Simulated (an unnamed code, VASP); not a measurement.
# Cross-check of WF6 (Pnma) between VASP and the unnamed code, part 2 of 3

One calculation is typed for both programs; each brings its own data sets. How far apart do they land? Of the first pair: The structure shown is the start of the unnamed-code relaxation below; VASP solves that cell, so the two are compared at the walk's first step.

VASP 6.6.1 and the unnamed code.

So far: Starting point; the unnamed code: relaxation, PBE.

### Step 3. VASP: single point, PBE, start cell, pair 1

Level of this step: PBE, no spin polarisation; plane waves and PAW (W, F) (VASP).

The same cell, functional, mesh and smearing now go to VASP, with its own data sets.

Lines of VASP's logs that name or quote its potential files are left out.

INCAR reads:

```
SYSTEM = WF6
PREC = Accurate
ENCUT = 520
EDIFF = 1E-06
NELM = 120
ISMEAR = -1
SIGMA = 0.01
LREAL = .FALSE.
ALGO = Normal
GGA = PE
NBANDS = 116
LASPH = .TRUE.
LORBIT = 11
LWAVE = .FALSE.
LCHARG = .FALSE.
ISIF = 2
GGA_COMPAT = .FALSE.
EFERMI = MIDGAP
KPAR = 4
```

POSCAR reads:

```
WF6
1.0
    9.3851330000      0.0000000000      0.0000000000
    0.0000000000      8.5387200000      0.0000000000
    0.0000000000      0.0000000000      4.9624070000
W F
4 24
Direct
    0.3721328990      0.7500000000      0.5830096161
    0.1278671543      0.2500000000      0.0830096161
    0.6278671544      0.2500000000      0.4169904847
    0.8721328990      0.7500000000      0.9169904847
    0.7408647538      0.4033751838      0.5707600667
    0.7591352994      0.5966248162      0.0707600667
    0.2591352994      0.9033751838      0.4292400341
    0.2408647538      0.0966248162      0.9292400341
    0.9877551016      0.7500000000      0.2192252671
    0.5122449517      0.2500000000      0.7192252671
    0.0122449517      0.2500000000      0.7807748337
    0.4877551016      0.7500000000      0.2807748337
    0.7562282815      0.7500000000      0.6144050156
    0.7437717718      0.2500000000      0.1144050156
    0.2437717718      0.2500000000      0.3855950852
    0.2562282815      0.7500000000      0.8855950852
    0.9855630176      0.9027300638      0.7613235372
    0.5144370357      0.0972699362      0.2613235372
    0.0144370357      0.4027300638      0.2386765636
    0.4855630176      0.5972699362      0.7386765636
    0.0144370357      0.0972699362      0.2386765636
    0.4855630176      0.9027300638      0.7386765636
    0.9855630176      0.5972699362      0.7613235372
    0.5144370357      0.4027300638      0.2613235372
    0.7591352994      0.9033751838      0.0707600667
    0.7408647538      0.0966248162      0.5707600667
    0.2408647538      0.4033751838      0.9292400341
    0.2591352994      0.5966248162      0.4292400341
```

KPOINTS reads:

```
Automatic mesh
0
Gamma
3 3 6
0 0 0
```

PAW data sets: W and F (PBE family, release 64).

Launch:

```console
mpirun -np 4 vasp_std
```

Numbers of over 12 decimals in the logs are rounded to 6 here.

Log:

```text
[banner, memory and clock lines left out]
running    4 mpi-ranks, on    1 nodes
 distrk:  each k-point on    1 cores,    4 groups
 distr:  one band on    1 cores,    1 groups

 POSCAR found type information on POSCAR W F
 POSCAR found :  2 types and      28 ions
|                                                                             |
|               ----> ADVICE to this user running VASP <----                  |
|                                                                             |
|     You have a (more or less) 'large supercell' and for larger cells it     |
|     might be more efficient to use real-space projection operators.         |
|     Therefore, try LREAL= Auto in the INCAR file.                           |
|     Mind: For very accurate calculation, you might also keep the            |
|     reciprocal projection scheme (i.e. LREAL=.FALSE.).                      |
|                                                                             |

 LDA part: xc-table for (Slater+PW92), standard interpolation
 POSCAR, INCAR and KPOINTS ok, starting setup
 FFT: planning ... GRIDC
 FFT: planning ... GRID_SOFT
 FFT: planning ... GRID
 WAVECAR not read
 entering main loop
       N       E                     dE             d eps       ncg     rms          rms(c)
DAV:   1     0.149383673892E+04    0.14938E+04   -0.11018E+05  3760   0.158E+03
DAV:   2    -0.108026077603E+03   -0.16019E+04   -0.15583E+04  4636   0.412E+02
DAV:   3    -0.207986435857E+03   -0.99960E+02   -0.99399E+02  4080   0.106E+02
DAV:   4    -0.209239433349E+03   -0.12530E+01   -0.12509E+01  4208   0.137E+01
DAV:   5    -0.209260075867E+03   -0.20643E-01   -0.20628E-01  4176   0.168E+00    0.115E+02
DAV:   6    -0.170365590935E+03    0.38894E+02   -0.14344E+02  4288   0.387E+01    0.347E+01
DAV:   7    -0.169715899150E+03    0.64969E+00   -0.17568E+01  4164   0.142E+01    0.295E+01
DAV:   8    -0.169434523562E+03    0.28138E+00   -0.16040E+00  4240   0.567E+00    0.109E+01
DAV:   9    -0.169209763746E+03    0.22476E+00   -0.40179E-01  4168   0.301E+00    0.318E+00
DAV:  10    -0.169206429693E+03    0.33341E-02   -0.89420E-02  4224   0.955E-01    0.190E-01
DAV:  11    -0.169205097310E+03    0.13324E-02   -0.46145E-03  4148   0.231E-01    0.462E-01
DAV:  12    -0.169204997413E+03    0.99897E-04   -0.54163E-04  4284   0.930E-02    0.290E-02
DAV:  13    -0.169205002075E+03   -0.46625E-05   -0.73860E-05  4104   0.337E-02    0.682E-02
DAV:  14    -0.169205002988E+03   -0.91237E-06   -0.19866E-06  2824   0.536E-03
   1 F= -.16920500E+03 E0= -.16920500E+03  d E =0.000000E+00
```

Parts of OUTCAR (step 3):

```text
ion  position               nearest neighbor table
   1  0.372  0.750  0.583-   7 1.85  28 1.85  12 1.85  22 1.85  20 1.85  16 1.85
   2  0.128  0.250  0.083-   8 1.85  27 1.85  11 1.85  21 1.85  19 1.85  15 1.85
   3  0.628  0.250  0.417-   5 1.85  26 1.85  10 1.85  24 1.85  18 1.85  14 1.85
   4  0.872  0.750  0.917-   6 1.85  25 1.85   9 1.85  23 1.85  17 1.85  13 1.85
   5  0.741  0.403  0.571-   3 1.85
   6  0.759  0.597  0.071-   4 1.85
   7  0.259  0.903  0.429-   1 1.85
   8  0.241  0.097  0.929-   2 1.85
   9  0.988  0.750  0.219-   4 1.85
  10  0.512  0.250  0.719-   3 1.85
  11  0.012  0.250  0.781-   2 1.85
  12  0.488  0.750  0.281-   1 1.85
  13  0.756  0.750  0.614-   4 1.85
  14  0.744  0.250  0.114-   3 1.85
  15  0.244  0.250  0.386-   2 1.85
  16  0.256  0.750  0.886-   1 1.85
  17  0.986  0.903  0.761-   4 1.85
  18  0.514  0.097  0.261-   3 1.85
  19  0.014  0.403  0.239-   2 1.85
  20  0.486  0.597  0.739-   1 1.85
  21  0.014  0.097  0.239-   2 1.85
  22  0.486  0.903  0.739-   1 1.85
  23  0.986  0.597  0.761-   4 1.85
  24  0.514  0.403  0.261-   3 1.85
  25  0.759  0.903  0.071-   4 1.85
  26  0.741  0.097  0.571-   3 1.85
  27  0.241  0.403  0.929-   2 1.85
  28  0.259  0.597  0.429-   1 1.85

  LATTYP: Found a simple orthorhombic cell.
 ALAT       =     4.9624070000
 B/A-ratio  =     1.7206811130
 C/A-ratio  =     1.8912461231

 Subroutine GETGRP returns: Found  8 space group operations
 (whereof  2 operations were pure point group operations)

The static configuration has the point symmetry S_2 .
 The point group associated with its full space group is D_2h.

 Found     16 irreducible k-points:

   k-points           NKPTS =     16   k-points in BZ     NKDIM =     16   number of bands    NBANDS=    116

   dimension x,y,z NGX =    70 NGY =   64 NGZ =   40
   dimension x,y,z NGXF=   140 NGYF=  128 NGZF=   80

   ENCUT  =  520.0 eV  38.22 Ry    6.18 a.u.  17.45 15.88  9.23*2*pi/ulx,y,z

   NELECT =     192.0000    total number of electrons

 k-points in reciprocal lattice and weights: Automatic mesh
   0.00000000  0.00000000  0.00000000       0.019
   0.33333333  0.00000000  0.00000000       0.037
   0.00000000  0.33333333  0.00000000       0.037
   0.33333333  0.33333333  0.00000000       0.074
   0.00000000  0.00000000  0.16666667       0.037
   0.33333333  0.00000000  0.16666667       0.074
   0.00000000  0.33333333  0.16666667       0.074
   0.33333333  0.33333333  0.16666667       0.148
   0.00000000  0.00000000  0.33333333       0.037
[...]
0.00000000  0.33333333  0.50000000       0.037
   0.33333333  0.33333333  0.50000000       0.074

 average (electrostatic) potential at core
       1 -49.6519       2 -49.6519       3 -49.6519       4 -49.6519       5 -80.4925
       6 -80.4925       7 -80.4925       8 -80.4925       9 -80.4928      10 -80.4928
      11 -80.4928      12 -80.4928      13 -80.4936      14 -80.4936      15 -80.4936
      16 -80.4936      17 -80.4725      18 -80.4725      19 -80.4725      20 -80.4725
      21 -80.4725      22 -80.4725      23 -80.4725      24 -80.4725      25 -80.4925
      26 -80.4925      27 -80.4925      28 -80.4925

 E-fermi :  -1.5500

 k-point     1 :       0.0000    0.0000    0.0000
  band No.  band energies     occupation
    ...
     92      -4.0961      2.00000
     93      -4.0930      2.00000
     94      -4.0827      2.00000
     95      -4.0783      2.00000
     96      -3.9807      2.00000
     97       0.8807      0.00000
     98       0.9193      0.00000
     99       0.9913      0.00000
    100       1.0274      0.00000
    101       1.0300      0.00000
    ...

 k-point     2 :       0.3333    0.0000    0.0000
  band No.  band energies     occupation
    ...
     92      -4.1225      2.00000
     93      -4.1071      2.00000
     94      -4.0995      2.00000
     95      -4.0361      2.00000
     96      -3.9927      2.00000
     97       0.9154      0.00000
     98       0.9369      0.00000
     99       0.9731      0.00000
    100       0.9887      0.00000
    101       1.0387      0.00000
    ...

 k-point     3 :       0.0000    0.3333    0.0000
  band No.  band energies     occupation
    ...
     92      -4.1044      2.00000
     93      -4.0953      2.00000
     94      -4.0910      2.00000
     95      -4.0878      2.00000
     96      -4.0527      2.00000
     97       0.9290      0.00000
     98       0.9482      0.00000
     99       0.9901      0.00000
    100       0.9904      0.00000
    101       1.0064      0.00000
    ...

  Total        9.0550141      9.4533084      9.2276376      0.0000000     -0.0000000      0.0000000
  in kB       36.4816211     38.0863036     37.1771014      0.0000000     -0.0000000      0.0000000
  external PRESSURE =      37.2483420 kB  Pullay stress =       0.0000000 kB

  energy-cutoff  :      520.00
  volume of cell :      397.67
      direct lattice vectors                 reciprocal lattice vectors
     9.385133000  0.000000000  0.000000000     0.106551500  0.000000000  0.000000000
     0.000000000  8.538720000  0.000000000     0.000000000  0.117113572  0.000000000
     0.000000000  0.000000000  4.962407000     0.000000000  0.000000000  0.201515112

 POSITION                                       TOTAL-FORCE (eV/Angst)
 -----------------------------------------------------------------------------------
      3.49252      6.40404      2.89313         0.007796     -0.000000      0.008268
      1.20005      2.13468      0.41193        -0.007796     -0.000000      0.008268
      5.89262      2.13468      2.06928        -0.007796     -0.000000     -0.008268
      8.18508      6.40404      4.55048         0.007796     -0.000000     -0.008268
      6.95311      3.44431      2.83234         0.177402      0.217674      0.127181
      7.12459      5.09441      0.35114        -0.177402     -0.217674      0.127181
      2.43202      7.71367      2.13006        -0.177402      0.217674     -0.127181
      2.26055      0.82505      4.61127         0.177402     -0.217674     -0.127181
      9.27021      6.40404      1.08789         0.185946     -0.000000      0.234645
      4.80749      2.13468      3.56909        -0.185946     -0.000000      0.234645
      0.11492      2.13468      3.87452        -0.185946     -0.000000     -0.234645
      4.57765      6.40404      1.39332         0.185946     -0.000000     -0.234645
      7.09730      6.40404      3.04893        -0.164595     -0.000000     -0.240562
      6.98040      2.13468      0.56772         0.164595     -0.000000     -0.240562
      2.28783      2.13468      1.91348         0.164595     -0.000000      0.240562
      2.40474      6.40404      4.39468        -0.164595     -0.000000      0.240562
      9.24964      7.70816      3.77800         0.159637      0.217283     -0.138656
      4.82806      0.83056      1.29679        -0.159637     -0.217283     -0.138656
      0.13549      3.43880      1.18441        -0.159637      0.217283      0.138656
      4.55707      5.09992      3.66561         0.159637     -0.217283      0.138656
      0.13549      0.83056      1.18441        -0.159637     -0.217283      0.138656
      4.55707      7.70816      3.66561         0.159637      0.217283      0.138656
      9.24964      5.09992      3.77800         0.159637     -0.217283     -0.138656
      4.82806      3.43880      1.29679        -0.159637      0.217283     -0.138656
      7.12459      7.71367      0.35114        -0.177402      0.217674      0.127181
      6.95311      0.82505      2.83234         0.177402     -0.217674      0.127181
      2.26055      3.44431      4.61127         0.177402      0.217674     -0.127181
      2.43202      5.09441      2.13006        -0.177402     -0.217674     -0.127181
 -----------------------------------------------------------------------------------
    total drift:                               -0.000834     -0.000165     -0.007315

  FREE ENERGIE OF THE ION-ELECTRON SYSTEM (eV)
  ---------------------------------------------------
  free  energy   TOTEN  =      -169.2050029876 eV

  energy  without entropy=     -169.2050029876  energy(sigma->0) =     -169.20500299

 total charge
# of ion       s       p       d       tot
------------------------------------------
    1        0.711   1.170   4.037   5.918
    2        0.711   1.170   4.037   5.918
    3        0.711   1.170   4.037   5.918
    4        0.711   1.170   4.037   5.918
    5        1.750   4.319   0.000   6.069
    6        1.750   4.319   0.000   6.069
    7        1.750   4.319   0.000   6.069
    8        1.750   4.319   0.000   6.069
    9        1.750   4.320   0.000   6.070
   10        1.750   4.320   0.000   6.070
   11        1.750   4.320   0.000   6.070
   12        1.750   4.320   0.000   6.070
   13        1.750   4.323   0.000   6.073
   14        1.750   4.323   0.000   6.073
   15        1.750   4.323   0.000   6.073
   16        1.750   4.323   0.000   6.073
   17        1.750   4.320   0.000   6.070
   18        1.750   4.320   0.000   6.070
   19        1.750   4.320   0.000   6.070
   20        1.750   4.320   0.000   6.070
   21        1.750   4.320   0.000   6.070
   22        1.750   4.320   0.000   6.070
   23        1.750   4.320   0.000   6.070
   24        1.750   4.320   0.000   6.070
   25        1.750   4.319   0.000   6.069
   26        1.750   4.319   0.000   6.069
   27        1.750   4.319   0.000   6.069
   28        1.750   4.319   0.000   6.069
--------------------------------------------------
tot         44.849 108.359  16.146 169.355

[... 3 further parts left out ...]
```

This run has no spin polarisation, so a moment on W, if there is one, isn't seen. The data set W keeps the semicore shell frozen, which is cheaper and a little less accurate.

### Step 4. Side by side

Known differences besides the potentials themselves: the data sets hold 224 valence electrons in the unnamed code (on its default PAW (the set named soft_2) files) and 192 in VASP; the cutoff is 420 eV in the unnamed code and 520 eV in VASP. Total energies have different zeros and are not compared.

Forces on 7 of the 28 atoms, those with the largest forces and the largest differences (eV/Å; atoms numbered as in POSCAR):

| atom | unnamed code x, y, z | VASP x, y, z |
| --- | --- | --- |
| F5 | 0.005, 0.002, 0.001 | 0.177, 0.218, 0.127 |
| F6 | -0.005, -0.002, 0.001 | -0.177, -0.218, 0.127 |
| F7 | -0.005, 0.002, -0.001 | -0.177, 0.218, -0.127 |
| F8 | 0.005, -0.002, -0.001 | 0.177, -0.218, -0.127 |
| F25 | -0.005, 0.002, 0.001 | -0.177, 0.218, 0.127 |
| F26 | 0.005, -0.002, 0.001 | 0.177, -0.218, 0.127 |
| F27 | 0.005, 0.002, -0.001 | 0.177, 0.218, -0.127 |

The forces differ by 162 meV/Å r.m.s., where the r.m.s. force is 0.008 eV/Å in the unnamed code and 0.162 eV/Å in VASP: the atoms lie near their places of rest in the unnamed code, so a percentage would say little (all taken over all components).

### Step 5. The unnamed code: relaxation, PBE

This run makes the geometry at which the two programs are then compared. The cell compared in this pair holds 542.19 Å³, against 397.67 Å³ for the pair before.

The structure compared here is the end of the unnamed-code relaxation.

This is the run of step 2 again, met here at its other cell.

(Continued in part 3 of 3.)

[Lines on the potential files, build, host, timing and source positions are cut from VASP's logs without a mark.]

[Logs are printed without paths, hosts, clocks, repeated set-up lines and the standing remarks that a program may print on its own settings, such as how far it seeks lower states.]

[Hosts, paths, dates, database ids (printed as entryN), source tags and the programs' standing remarks are cut or masked in the printed files.]

[VASP runs that did not converge can be left out without a line of their own.]
